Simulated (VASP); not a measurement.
# The (1 0 0) face of GaNi: what the settings do to the level below the vacuum, part 2 of 6

Aim: find which settings matter for a slab model of the (1 0 0) face of GaNi, and what they cost. The start is a cell from a database of measured crystal structures.

VASP 6.6.1, plane waves and PAW; the level of theory is named at each step.

So far, highest filled level below the vacuum (eV): step 2 (the base run) 4.45.

The database entry behind the starting cell differs from later determinations by our own check (about 0.2 % long), so it need not match the best structure at ambient conditions.

## 3. Another mesh, mesh points along a 3, k-mesh 3×3×1

Level of this step: PBEsol, spin-polarised from a ferromagnetic start; plane waves and PAW (Ga_d, Ni_pv) (VASP).

The mesh decides how well the Fermi level or the band edge is found.

Input file INCAR:

```
SYSTEM = Ga4Ni3
PREC = Normal
ENCUT = 450
EDIFF = 1E-06
NELM = 120
ISMEAR = 0
SIGMA = 0.05
LREAL = .FALSE.
ALGO = Normal
GGA = PS
NBANDS = 65
ISPIN = 2
MAGMOM = 0 0 0 0 1 1 1
LMAXMIX = 4
LORBIT = 11
LWAVE = .FALSE.
LCHARG = .FALSE.
NCORE = 4
IDIPOL = 3
LDIPOL = .TRUE.
DIPOL = 0.5 0.5 0.5
LVHAR = .TRUE.
LVACPOTAV = .TRUE.
```

Input file POSCAR:

```
Ga4Ni3
1.0
    2.8860000000      0.0000000000      0.0000000000
    0.0000000000      2.8860000000      0.0000000000
    0.0000000000      0.0000000000     23.6580000000
Ga Ni
4 3
Direct
    0.0000000000      0.0000000000      0.3170175000
    0.0000000000      0.0000000000      0.4390058300
    0.0000000000      0.0000000000      0.5609941700
    0.0000000000      0.0000000000      0.6829825000
    0.5000000000      0.5000000000      0.3780116700
    0.5000000000      0.5000000000      0.5000000000
    0.5000000000      0.5000000000      0.6219883300
```

Input file KPOINTS:

```
Automatic mesh
0
Gamma
3 3 1
0 0 0
```

The projector-augmented-wave data sets are Ga_d and Ni_pv (PBE family, release 64).

On the command line:

```console
> mpirun -np 4 vasp_std
```

The program printed:

```text
[banner, memory and clock lines left out]
running    4 mpi-ranks, on    1 nodes
 distrk:  each k-point on    4 cores,    1 groups
 distr:  one band on    4 cores,    1 groups

 POSCAR found type information on POSCAR GaNi
 POSCAR found :  2 types and       7 ions
 [... a notice as in an earlier step ...]

 LDA part: xc-table for (Slater+PW92), standard interpolation
 POSCAR, INCAR and KPOINTS ok, starting setup
 FFT: planning ... GRIDC
 FFT: planning ... GRID_SOFT
 FFT: planning ... GRID
 WAVECAR not read
 entering main loop
       N       E                     dE             d eps       ncg     rms          rms(c)
DAV:   1     0.116745955772E+04    0.11675E+04   -0.51767E+04   988   0.223E+03
DAV:   2     0.127377571008E+03   -0.10401E+04   -0.99271E+03   788   0.741E+02
DAV:   3    -0.270850895846E+02   -0.15446E+03   -0.14982E+03   885   0.231E+02
DAV:   4    -0.356584475503E+02   -0.85734E+01   -0.84992E+01   942   0.560E+01
DAV:   5    -0.359239105569E+02   -0.26546E+00   -0.26531E+00   976   0.103E+01    0.206E+01
DAV:   6    -0.419505968211E+02   -0.60267E+01   -0.63216E+01   858   0.684E+01    0.362E+01
DAV:   7    -0.328804032573E+02    0.90702E+01   -0.15567E+01   954   0.466E+01    0.118E+01
DAV:   8    -0.321747268008E+02    0.70568E+00   -0.66501E+00   924   0.247E+01    0.844E+00
DAV:   9    -0.322396372668E+02   -0.64910E-01   -0.39835E+00   902   0.171E+01    0.778E+00
DAV:  10    -0.320261109265E+02    0.21353E+00   -0.36527E+00   951   0.136E+01    0.323E+00
DAV:  11    -0.319542330290E+02    0.71878E-01   -0.42325E-01   967   0.538E+00    0.178E+00
DAV:  12    -0.321091106498E+02   -0.15488E+00   -0.79761E-02   856   0.204E+00    0.149E+00
DAV:  13    -0.320831846428E+02    0.25926E-01   -0.83997E-02   860   0.217E+00    0.114E+00
DAV:  14    -0.320851344564E+02   -0.19498E-02   -0.20712E-02   869   0.862E-01    0.836E-01
DAV:  15    -0.321612749350E+02   -0.76140E-01   -0.16820E-02   890   0.855E-01    0.400E-01
DAV:  16    -0.322073213009E+02   -0.46046E-01   -0.83298E-03   849   0.462E-01    0.194E-01
DAV:  17    -0.322520124104E+02   -0.44691E-01   -0.45071E-03   909   0.291E-01    0.181E-01
DAV:  18    -0.322809976494E+02   -0.28985E-01   -0.22043E-03   862   0.286E-01    0.978E-02
DAV:  19    -0.323040457274E+02   -0.23048E-01   -0.24775E-03   858   0.198E-01    0.755E-02
DAV:  20    -0.323014565790E+02    0.25891E-02   -0.29391E-04   967   0.787E-02    0.655E-02
DAV:  21    -0.322982324273E+02    0.32242E-02   -0.12384E-04   902   0.540E-02    0.434E-02
DAV:  22    -0.322990062758E+02   -0.77385E-03   -0.10416E-04   853   0.443E-02    0.232E-02
DAV:  23    -0.323044521500E+02   -0.54459E-02   -0.21440E-04   804   0.381E-02    0.205E-02
DAV:  24    -0.323073284616E+02   -0.28763E-02   -0.84930E-05   766   0.275E-02    0.140E-02
DAV:  25    -0.323097066310E+02   -0.23782E-02   -0.16806E-04   656   0.232E-02    0.163E-02
DAV:  26    -0.323105515124E+02   -0.84488E-03   -0.47381E-05   722   0.180E-02    0.738E-03
DAV:  27    -0.323109868396E+02   -0.43533E-03   -0.11018E-05   678   0.101E-02    0.467E-03
DAV:  28    -0.323111131473E+02   -0.12631E-03   -0.35190E-06   576   0.116E-02    0.379E-03
DAV:  29    -0.323111357191E+02   -0.22572E-04   -0.11150E-06   547   0.470E-03    0.421E-03
DAV:  30    -0.323111438025E+02   -0.80834E-05   -0.10515E-06   522   0.497E-03    0.216E-03
DAV:  31    -0.323111464658E+02   -0.26633E-05   -0.35831E-07   503   0.413E-03    0.122E-03
DAV:  32    -0.323111478085E+02   -0.13427E-05   -0.17143E-07   512   0.266E-03    0.633E-04
DAV:  33    -0.323111484932E+02   -0.68470E-06   -0.93908E-08   478   0.213E-03
 [... a notice as in an earlier step ...]

   1 F= -.32311148E+02 E0= -.32303554E+02  d E =-.151895E-01  mag=     0.8004
```

Wall time 12 s (4 MPI ranks of Intel Xeon 6975P-C (Granite Rapids), shared host); peak memory 0.5 GiB; 47 s of CPU time.

From OUTCAR (step 3):

```text
The static configuration has the point symmetry D_4h.

 Found      3 irreducible k-points:

   k-points           NKPTS =      3   k-points in BZ     NKDIM =      3   number of bands    NBANDS=     65

   NELECT =     100.0000    total number of electrons

 E-fermi :   1.4443

 spin component 1
 k-point     1 :       0.0000    0.0000    0.0000
  band No.  band energies     occupation
    ...
     46      -0.1613      1.00000
     47      -0.1328      1.00000
     48      -0.1327      1.00000
     49       0.5138      1.00000
     50       0.6441      1.00000
     51       1.9554      0.00000
     52       4.0524      0.00000
     53       5.3281      0.00000
     54       5.9011      0.00000
     55       6.7191      0.00000
    ...

 k-point     2 :       0.3333    0.0000    0.0000
  band No.  band energies     occupation
    ...
     48      -0.1742      1.00000
     49       0.6322      1.00000
     50       1.0358      1.00000
     51       1.2649      1.00000
     52       1.3989      0.90041
     53       1.7228      0.00000
     54       3.9349      0.00000
     55       4.5082      0.00000
     56       6.3734      0.00000
     57       6.4392      0.00000
    ...

 k-point     3 :       0.3333    0.3333    0.0000
  band No.  band energies     occupation
    ...
     46      -0.2293      1.00000
     47      -0.0776      1.00000
     48       0.5972      1.00000
     49       1.3036      0.99997
     50       1.7136      0.00000
     51       2.0553      0.00000
     52       3.1909      0.00000
     53       3.3459      0.00000
     54       3.4772      0.00000
     55       3.7215      0.00000
    ...

 spin component 2
 k-point     1 :       0.0000    0.0000    0.0000
  band No.  band energies     occupation
    ...
     46      -0.1540      1.00000
     47      -0.0209      1.00000
     48      -0.0209      1.00000
     49       0.6761      1.00000
     50       0.8808      1.00000
     51       2.1080      0.00000
     52       4.1794      0.00000
     53       5.4208      0.00000
     54       6.0057      0.00000
     55       6.8083      0.00000
    ...

  Total       -0.9835449     -0.9835449     -3.3251936      0.0000000     -0.0000000      0.0000000
  in kB       -7.9971290     -7.9971290    -27.0368967      0.0000000     -0.0000000      0.0000000
  external PRESSURE =     -14.3437182 kB  Pullay stress =       0.0000000 kB

 POSITION                                       TOTAL-FORCE (eV/Angst)
 -----------------------------------------------------------------------------------
      0.00000      0.00000      7.50000        -0.000000     -0.000000      0.371089
      0.00000      0.00000     10.38600        -0.000000     -0.000000     -0.177704
      0.00000      0.00000     13.27200         0.000000      0.000000      0.177704
      0.00000      0.00000     16.15800        -0.000000     -0.000000     -0.371089
      1.44300      1.44300      8.94300        -0.000000      0.000000      0.011911
      1.44300      1.44300     11.82900        -0.000000     -0.000000     -0.000000
      1.44300      1.44300     14.71500         0.000000     -0.000000     -0.011911
 -----------------------------------------------------------------------------------
    total drift:                                0.000000      0.000000      0.000000

  FREE ENERGIE OF THE ION-ELECTRON SYSTEM (eV)
  ---------------------------------------------------
  free  energy   TOTEN  =       -32.3111484932 eV

  energy  without entropy=      -32.2959589715  energy(sigma->0) =      -32.30355373

 vacuum level on the upper side and lower side of the slab         5.684         5.684

 total charge
# of ion       s       p       d       tot
------------------------------------------
    1        0.920   0.684   9.983  11.587
    2        0.845   0.887  10.038  11.770
    3        0.845   0.887  10.038  11.770
    4        0.920   0.684   9.983  11.587
    5        0.287   6.219   8.090  14.596
    6        0.277   6.229   8.082  14.588
    7        0.287   6.219   8.090  14.596
--------------------------------------------------
tot          4.381  21.807  64.304  90.492

 magnetization (x)
# of ion       s       p       d       tot
------------------------------------------
    1        0.020   0.063   0.002   0.085
    2        0.000   0.022   0.001   0.023
    3        0.000   0.022   0.001   0.023
    4        0.020   0.063   0.002   0.085
    5        0.009   0.009   0.141   0.160
    6       -0.002   0.008   0.013   0.019
    7        0.009   0.009   0.141   0.160
--------------------------------------------------
tot          0.057   0.195   0.301   0.553

[... 7 parts as in an earlier step ...]

[... 4 further parts left out ...]
```

The magnetic state follows from one typed start and may not be the lowest.

This step gave:

```yaml
free_energy_toten: -32.31 eV
energy_at_zero_smearing: -32.30 eV
fermi_energy: 1.444 eV
moment_of_the_cell_from_the_last_line_of_the_log: 0.8004 μB
vacuum_levels: 5.684, 5.684 eV
work_functions_of_the_upper_and_lower_face: 4.240, 4.240 eV
highest_filled_level_below_the_vacuum: 4.240 eV
```

Spin moment in the PAW sphere by atom:

| atom | spin moment in the PAW sphere (μB) |
| --- | --- |
| Ga1 | 0.085 |
| Ga2 | 0.023 |
| Ga3 | 0.023 |
| Ga4 | 0.085 |
| Ni5 | 0.160 |
| Ni6 | 0.019 |
| Ni7 | 0.160 |

Force by atom:

| atom | x (eV/Å) | y (eV/Å) | z (eV/Å) | size |
| --- | --- | --- | --- | --- |
| Ga1 | 0.000 | 0.000 | 0.371 | 0.371 |
| Ga2 | 0.000 | 0.000 | -0.178 | 0.178 |
| Ga3 | 0.000 | 0.000 | 0.178 | 0.178 |
| Ga4 | 0.000 | 0.000 | -0.371 | 0.371 |
| Ni5 | 0.000 | 0.000 | 0.012 | 0.012 |
| Ni6 | 0.000 | 0.000 | 0.000 | 0.000 |
| Ni7 | 0.000 | 0.000 | -0.012 | 0.012 |

Against the base run its depth below the vacuum changes by -0.21 eV and the energy by +105.9 meV an atom.

## 4. Another mesh, mesh points along a 6, k-mesh 6×6×1

Edit INCAR of step 3 so:

```diff
@@ -17,3 +17,3 @@
 LCHARG = .FALSE.
-NCORE = 4
+KPAR = 4
 IDIPOL = 3
```

POSCAR is that of step 3.

Input file KPOINTS:

```
Automatic mesh
0
Gamma
6 6 1
0 0 0
```

On the command line:

```console
> mpirun -np 4 vasp_std
```

The program printed:

```text
[banner, memory and clock lines left out]
running    4 mpi-ranks, on    1 nodes
[...]
[... a notice as in an earlier step ...]

 LDA part: xc-table for (Slater+PW92), standard interpolation
 POSCAR, INCAR and KPOINTS ok, starting setup
[...]
entering main loop
       N       E                     dE             d eps       ncg     rms          rms(c)
DAV:   1     0.117586865378E+04    0.11759E+04   -0.52055E+04  3340   0.221E+03
DAV:   2     0.132669172142E+03   -0.10432E+04   -0.99961E+03  2624   0.745E+02
DAV:   3    -0.266952441351E+02   -0.15936E+03   -0.15462E+03  2965   0.235E+02
DAV:   4    -0.359581673518E+02   -0.92629E+01   -0.91783E+01  3110   0.581E+01
[...]
DAV:  30    -0.329989608419E+02   -0.29440E-05   -0.29002E-07  1665   0.408E-03    0.707E-04
DAV:  31    -0.329989621057E+02   -0.12638E-05   -0.18721E-07  1682   0.325E-03    0.287E-04
DAV:  32    -0.329989624204E+02   -0.31466E-06   -0.82719E-08  1715   0.210E-03
 [... a notice as in an earlier step ...]

   1 F= -.32998962E+02 E0= -.32995846E+02  d E =-.623233E-02  mag=     0.5229
```

Run time: 37 s. Hardware: 4 MPI ranks; peak memory 1.2 GiB; 2.4 min of CPU time.

Parts of OUTCAR (step 4):

```text
  Total       -2.5334681     -2.5334681     -0.6197127      0.0000000      0.0000000      0.0000000
  in kB      -20.5994370    -20.5994370     -5.0388369      0.0000000      0.0000000      0.0000000
  external PRESSURE =     -15.4125703 kB  Pullay stress =       0.0000000 kB

 POSITION                                       TOTAL-FORCE (eV/Angst)
 -----------------------------------------------------------------------------------
      0.00000      0.00000      7.50000        -0.000000      0.000000      0.003458
      0.00000      0.00000     10.38600         0.000000      0.000000     -0.027662
      0.00000      0.00000     13.27200         0.000000      0.000000      0.027662
      0.00000      0.00000     16.15800         0.000000      0.000000     -0.003458
      1.44300      1.44300      8.94300        -0.000000     -0.000000      0.018259
      1.44300      1.44300     11.82900         0.000000      0.000000      0.000000
      1.44300      1.44300     14.71500         0.000000     -0.000000     -0.018259
 -----------------------------------------------------------------------------------
    total drift:                                0.000000      0.000000      0.000000

  FREE ENERGIE OF THE ION-ELECTRON SYSTEM (eV)
  ---------------------------------------------------
  free  energy   TOTEN  =       -32.9989624204 eV

  energy  without entropy=      -32.9927300877  energy(sigma->0) =      -32.99584625

 magnetization (x)
# of ion       s       p       d       tot
------------------------------------------
    1        0.001   0.016   0.001   0.018
    2        0.004   0.014   0.001   0.018
    3        0.004   0.014   0.001   0.018
    4        0.001   0.016   0.001   0.018
    5        0.004   0.005   0.128   0.137
    6        0.007   0.005   0.089   0.101
    7        0.004   0.005   0.128   0.137
--------------------------------------------------
tot          0.023   0.075   0.349   0.447

[... 1 part as in an earlier step ...]

[... 2 further parts left out ...]
[key lines of the parts left out:]
E-fermi :   1.3786
```

Spin moment in the PAW sphere by atom:

| atom | spin moment in the PAW sphere (μB) |
| --- | --- |
| Ga1 | 0.018 |
| Ga2 | 0.018 |
| Ga3 | 0.018 |
| Ga4 | 0.018 |
| Ni5 | 0.137 |
| Ni6 | 0.101 |
| Ni7 | 0.137 |

Against the base run its depth below the vacuum changes by -0.12 eV and the energy by +7.0 meV an atom.

## 5. Another mesh, mesh points along a 12, k-mesh 12×12×1

INCAR is that of step 4.

POSCAR is that of step 4.

Input file KPOINTS:

```
Automatic mesh
0
Gamma
12 12 1
0 0 0
```

On the command line:

```console
> mpirun -np 4 vasp_std
```

The program printed:

```text
[... set-up lines as in an earlier step ...]
 entering main loop
       N       E                     dE             d eps       ncg     rms          rms(c)
DAV:   1     0.116916970956E+04    0.11692E+04   -0.52173E+04  9353   0.222E+03
DAV:   2     0.131262823964E+03   -0.10379E+04   -0.99630E+03  7288   0.742E+02
DAV:   3    -0.269646647827E+02   -0.15823E+03   -0.15343E+03  8251   0.234E+02
DAV:   4    -0.359800219727E+02   -0.90154E+01   -0.89325E+01  8808   0.573E+01
[...]
DAV:  29    -0.330462223048E+02   -0.51690E-05   -0.72082E-07  4833   0.498E-03    0.159E-03
DAV:  30    -0.330462243816E+02   -0.20768E-05   -0.33878E-07  4714   0.389E-03    0.631E-04
DAV:  31    -0.330462251624E+02   -0.78080E-06   -0.25994E-07  4837   0.323E-03
 [... a notice as in an earlier step ...]

   1 F= -.33046225E+02 E0= -.33041676E+02  d E =-.909830E-02  mag=    -0.0002
```

Wall time 76 s (4 MPI ranks); peak memory 1.9 GiB; 5 min of CPU time.

Parts of OUTCAR (step 5):

```text
  Total       -2.7470265     -2.7470265     -0.3601894      0.0000000     -0.0000000      0.0000000
  in kB      -22.3358638    -22.3358638     -2.9286725      0.0000000     -0.0000000      0.0000000
  external PRESSURE =     -15.8668000 kB  Pullay stress =       0.0000000 kB

 POSITION                                       TOTAL-FORCE (eV/Angst)
 -----------------------------------------------------------------------------------
      0.00000      0.00000      7.50000         0.000000      0.000000     -0.037778
      0.00000      0.00000     10.38600         0.000000     -0.000000     -0.085428
      0.00000      0.00000     13.27200         0.000000      0.000000      0.085428
      0.00000      0.00000     16.15800         0.000000     -0.000000      0.037778
      1.44300      1.44300      8.94300        -0.000000      0.000000      0.065137
      1.44300      1.44300     11.82900         0.000000      0.000000      0.000000
      1.44300      1.44300     14.71500        -0.000000      0.000000     -0.065137
 -----------------------------------------------------------------------------------
    total drift:                                0.000000      0.000000      0.000000

  FREE ENERGIE OF THE ION-ELECTRON SYSTEM (eV)
  ---------------------------------------------------
  free  energy   TOTEN  =       -33.0462251624 eV

  energy  without entropy=      -33.0371268606  energy(sigma->0) =      -33.04167601

 magnetization (x)
# of ion       s       p       d       tot
------------------------------------------
    1       -0.000  -0.000  -0.000  -0.000
    2       -0.000  -0.000  -0.000  -0.000
    3       -0.000  -0.000  -0.000  -0.000
    4       -0.000  -0.000  -0.000  -0.000
    5       -0.000  -0.000  -0.000  -0.000
    6       -0.000  -0.000  -0.000  -0.000
    7       -0.000  -0.000  -0.000  -0.000
--------------------------------------------------
tot         -0.000  -0.000  -0.000  -0.000

[... 1 part as in an earlier step ...]

[... 2 further parts left out ...]
[key lines of the parts left out:]
E-fermi :   1.3382
```

Against the base run its depth below the vacuum changes by -0.07 eV and the energy by +0.5 meV an atom.

## 6. Side by side

Times are for 4 MPI ranks of Intel Xeon 6975P-C (Granite Rapids), shared host. Results by setting:

| no. | mesh points along a | highest filled level below the vacuum (eV) | energy at zero smearing (eV) | time | memory (GiB) |
| --- | --- | --- | --- | --- | --- |
| 1 | 3 | 4.240 | -32.30 | 12 s | 0.5 |
| 2 | 6 | 4.335 | -33.00 | 37 s | 1.2 |
| 3 | 12 | 4.380 | -33.04 | 76 s | 1.9 |

[end of part 2 of 6]

[Lines on the potential files, build, host, timing and source positions are cut from VASP's logs without a mark.]

[Logs are printed without paths, hosts, clocks, repeated set-up lines and the standing remarks that a program may print on its own settings, such as how far it seeks lower states.]

[Hosts, paths, dates, database ids (printed as entryN), source tags and the programs' standing remarks are cut or masked in the printed files.]

[In band tables of VASP the shares of atoms and orbitals are scaled to a sum of 1 inside the atoms' spheres.]

[Runs that stopped without an error message from VASP are left out.]
